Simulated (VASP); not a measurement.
A run of VASP 6.6.1:

POSCAR

```
MnSe
1.0
    0.0000000000      2.9099991700      2.9099991700
    2.9099991700      0.0000000000      2.9099991700
    5.8199983400      5.8199983400      0.0000000000
Mn Se
2 2
Direct
    0.0000000000      0.0000000000      0.0000000000
    0.0000000000      0.0000000000      0.5000000000
    0.7500000000      0.7500000000      0.3750000000
    0.7500000000      0.7500000000      0.8750000000
```

File INCAR.step1:

```
PREC = Accurate
ENCUT = 450
EDIFF = 1E-5
ISMEAR = 0
SIGMA = 0.05
LREAL = F
LASPH = T
NELM = 120
ALGO = Normal
ISIF = 2
LWAVE = T
LCHARG = F
ISPIN = 2
MAGMOM = 4 4 0 0
LORBIT = 11
LMAXMIX = 4
NBANDS = 31
GGA = PE
```

Contents of INCAR.step2:

```
PREC = Accurate
ENCUT = 450
EDIFF = 1E-6
ISMEAR = 0
SIGMA = 0.05
LREAL = F
LASPH = T
NELM = 120
ALGO = Normal
ISIF = 2
LWAVE = F
LCHARG = F
ISPIN = 2
MAGMOM = 4 4 0 0
LORBIT = 11
LMAXMIX = 4
GGA = PE
LHFCALC = T
HFSCREEN = 0.2
PRECFOCK = Fast
NBANDS = 31
ISTART = 1
```

Contents of KPOINTS:

```
regular mesh
0
Gamma
  4 4 2
```

Potentials or basis: VASP PAW PBE potentials, release 64 (Mn_pv, Se).

Launch:

```console
$ cat potpaw_PBE.64/Mn_pv/POTCAR potpaw_PBE.64/Se/POTCAR > POTCAR
$ cp INCAR.step1 INCAR
$ mpirun -np 1 vasp_std > vasp.out
$ cp INCAR.step2 INCAR
$ mpirun -np 1 vasp_std > vasp.out
```

Hardware: 1 thread of Intel(R) Xeon(R) Platinum 8488C (Sapphire Rapids), with other jobs on the host.

**Question.** Estimate the wall time of this run.

**Answer.** It took 17 min on 1 thread of Intel(R) Xeon(R) Platinum 8488C (Sapphire Rapids), on a shared host, peak memory 0.37 GiB. Counts: scf iterations 9, k points 8.
